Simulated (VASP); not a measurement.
# LaP (Fm-3m) in VASP: a series of runs, part 2 of 2

VASP 6.6.1. The steps go on from the part before.

**3. Single point, PBEsol**

File INCAR:

```
PREC     = Accurate       # precision mode
ENCUT    = 500            # plane-wave cutoff, eV
EDIFF    = 1E-6           # SCF threshold, eV
ISMEAR   = -1             # smearing method
SIGMA    = 0.0816         # smearing width, eV
LREAL    = F              # projectors in reciprocal space
LASPH    = T              # aspherical terms in the spheres
NELM     = 200            # most SCF steps
ALGO     = Normal         # electronic algorithm
ISIF     = 2              # what is computed and relaxed
LWAVE    = F              # write WAVECAR
LCHARG   = F              # write CHGCAR
GGA      = PS             # functional
NBANDS   = 15             # bands
GGA_COMPAT= F            
LMAXMIX  = 6              # l up to which the mixer works
```

File KPOINTS:

```
regular mesh
0
Gamma
  7 7 7
```

File POSCAR:

```
LaP
1.0
    0.0000000000      3.0125000000      3.0125000000
    3.0125000000      0.0000000000      3.0125000000
    3.0125000000      3.0125000000      0.0000000000
La P
1 1
Direct
    0.0000000000      0.0000000000      0.0000000000
    0.5000000000      0.5000000000      0.5000000000
```

Potentials or basis: VASP PAW PBE potentials, release 64 (La, P).

Command:

```sh
$ cat potpaw_PBE.64/La/POTCAR potpaw_PBE.64/P/POTCAR > POTCAR
$ mpirun -np 1 vasp_std > vasp.out
```

OUTCAR:

```text
PREC = Accurate
   ENCUT = 500
   EDIFF = 1E-6
   ISMEAR = -1
   LREAL = F
   LASPH = T
   NELM = 200
   ISIF = 2
   GGA = PS

 ion  position               nearest neighbor table
   1  0.000  0.000  0.000-   2 3.01   2 3.01   2 3.01   2 3.01   2 3.01   2 3.01
   2  0.500  0.500  0.500-   1 3.01   1 3.01   1 3.01   1 3.01   1 3.01   1 3.01

  LATTYP: Found a face centered cubic cell.
 ALAT       =     6.0250000000

  Lattice vectors:

 A1 = (   0.0000000000,   3.0125000000,   3.0125000000)
 A2 = (   3.0125000000,   0.0000000000,   3.0125000000)
 A3 = (   3.0125000000,   3.0125000000,   0.0000000000)

Analysis of symmetry for initial positions (statically):
=====================================================================
 Subroutine PRICEL returns:
 Original cell was already a primitive cell.

 Routine SETGRP: Setting up the symmetry group for a
 face centered cubic supercell.

 Subroutine GETGRP returns: Found 48 space group operations
 (whereof 48 operations were pure point group operations)
 out of a pool of 48 trial point group operations.

The static configuration has the point symmetry O_h .

Analysis of symmetry for dynamics (positions and initial velocities):
=====================================================================
 Subroutine PRICEL returns:
 Original cell was already a primitive cell.

 Routine SETGRP: Setting up the symmetry group for a
 face centered cubic supercell.

 Subroutine GETGRP returns: Found 48 space group operations
 (whereof 48 operations were pure point group operations)
 out of a pool of 48 trial point group operations.

The dynamic configuration has the point symmetry O_h .

 Subroutine INISYM returns: Found 48 space group operations
 (whereof 48 operations are pure point group operations),
 and found     1 'primitive' translations

----------------------------------------------------------------------------------------

                                     Primitive cell

[... 113 lines left out ...]
   IVDW    =     0    specifies the selected vdW correction
   LEPSILON=     F    determine dielectric tensor
   LRPA    =     F    only Hartree local field effects (RPA)
 non-spin polarized calculation
  energy-cutoff  :      500.00
  volume of cell :       54.68
 maximum number of plane-waves:      1411
   NGX = 15   NGY = 15   NGZ = 15

 number of electron      15.9999999 magnetization

 Free energy of the ion-electron system (eV)
  ---------------------------------------------------
  ext. energy  EPLUGINS =         0.00000000
  ---------------------------------------------------
  free energy    TOTEN  =       -14.21948552 eV

  energy without entropy =      -14.21196835  energy(sigma->0) =      -14.21572693

 E-fermi :   6.3958     XC(G=0):  -9.8512

 val. band max:        6.2581862039   @ k =   0.4286   0.4286   0.0000
 cond. band min:       6.4673782671   @ k =   0.0000   0.0000   0.0000
 fundamental gap:      0.2091920632
 Fermi energy:         6.3958338413

 k-point     1 :       0.0000    0.0000    0.0000
  band No.  band energies     occupation
      1     -25.3601      2.00000
      2      -8.8823      2.00000
      3      -8.8823      2.00000
      4      -8.8823      2.00000
      5      -2.8048      2.00000
      6       6.4674      0.58770
      7       6.4674      0.58770
      8       6.4674      0.58769
      9       8.0953      0.00000
     10       8.0953      0.00000
     11       8.0953      0.00000
     12       8.9706      0.00000
     13       8.9706      0.00000
     14       9.0761      0.00000
[... 329 lines left out ...]
      2      -9.2737      2.00000
      3      -9.2621      2.00000
      4      -9.0730      2.00000
      5      -1.9717      2.00000
      6       4.5690      2.00000
      7       5.3031      2.00000
      8       5.3393      2.00000
      9       8.3146      0.00000
     10       8.8887      0.00000
     11       9.3954      0.00000
     12       9.4411      0.00000
     13       9.4987      0.00000
     14       9.5909      0.00000
     15       9.6305      0.00000

------------------------ aborting loop because EDIFF is reached ----------------------------------------

  FORCE on cell =-STRESS in cart. coord.  units (eV):
  Direction    XX          YY          ZZ          XY          YZ          ZX
  --------------------------------------------------------------------------------------
  -------------------------------------------------------------------------------------
  Total       -0.6104956     -0.6104956     -0.6104956      0.0000000      0.0000000     -0.0000000
  in kB      -17.8888305    -17.8888305    -17.8888305      0.0000000      0.0000000     -0.0000000
  external PRESSURE =     -17.8888305 kB  Pullay stress =       0.0000000 kB

 VOLUME and BASIS-vectors are now :
 -----------------------------------------------------------------------------
  energy-cutoff  :      500.00
  volume of cell :       54.68
      direct lattice vectors                 reciprocal lattice vectors
     0.000000000  3.012500000  3.012500000    -0.165975104  0.165975104  0.165975104
     3.012500000  0.000000000  3.012500000     0.165975104 -0.165975104  0.165975104
     3.012500000  3.012500000  0.000000000     0.165975104  0.165975104 -0.165975104

 POSITION                                       TOTAL-FORCE (eV/Angst)
 -----------------------------------------------------------------------------------
      0.00000      0.00000      0.00000         0.000000     -0.000000      0.000000
      3.01250      3.01250      3.01250        -0.000000      0.000000     -0.000000
 -----------------------------------------------------------------------------------
    total drift:                                0.000000     -0.000000     -0.000000

  FREE ENERGIE OF THE ION-ELECTRON SYSTEM (eV)
  ---------------------------------------------------
  free  energy   TOTEN  =       -14.2194855206 eV

  energy  without entropy=      -14.2119683474  energy(sigma->0) =      -14.21572693
```

Wall time 34 s (1 thread of Intel Xeon 8259CL, shared host); peak memory 0.19 GiB.

Results:

```
Free energy            : -14.2195 eV
Pressure               : -1.8 GPa
Band gap on the k mesh : zero (band 8 reaches 6.47 eV, above the bottom of band 9 at 6.26 eV)
```

Levels at points of the mesh, in eV from the Fermi level:
| k point | band 4 | band 5 | band 6 | band 7 | band 8 | band 9 | band 10 | band 11 | band 12 | band 13 |
| --- | --- | --- | --- | --- | --- | --- | --- | --- | --- | --- |
| (0.00, 0.00, 0.00) | -15.28 | -9.20 | 0.07 | 0.07 | 0.07 | 1.70 | 1.70 | 1.70 | 2.57 | 2.57 |

Caveat: the PAW data sets were made with another functional, which shifts forces and pressure a little; spin-orbit coupling is left out, which moves the levels of the heavy elements.
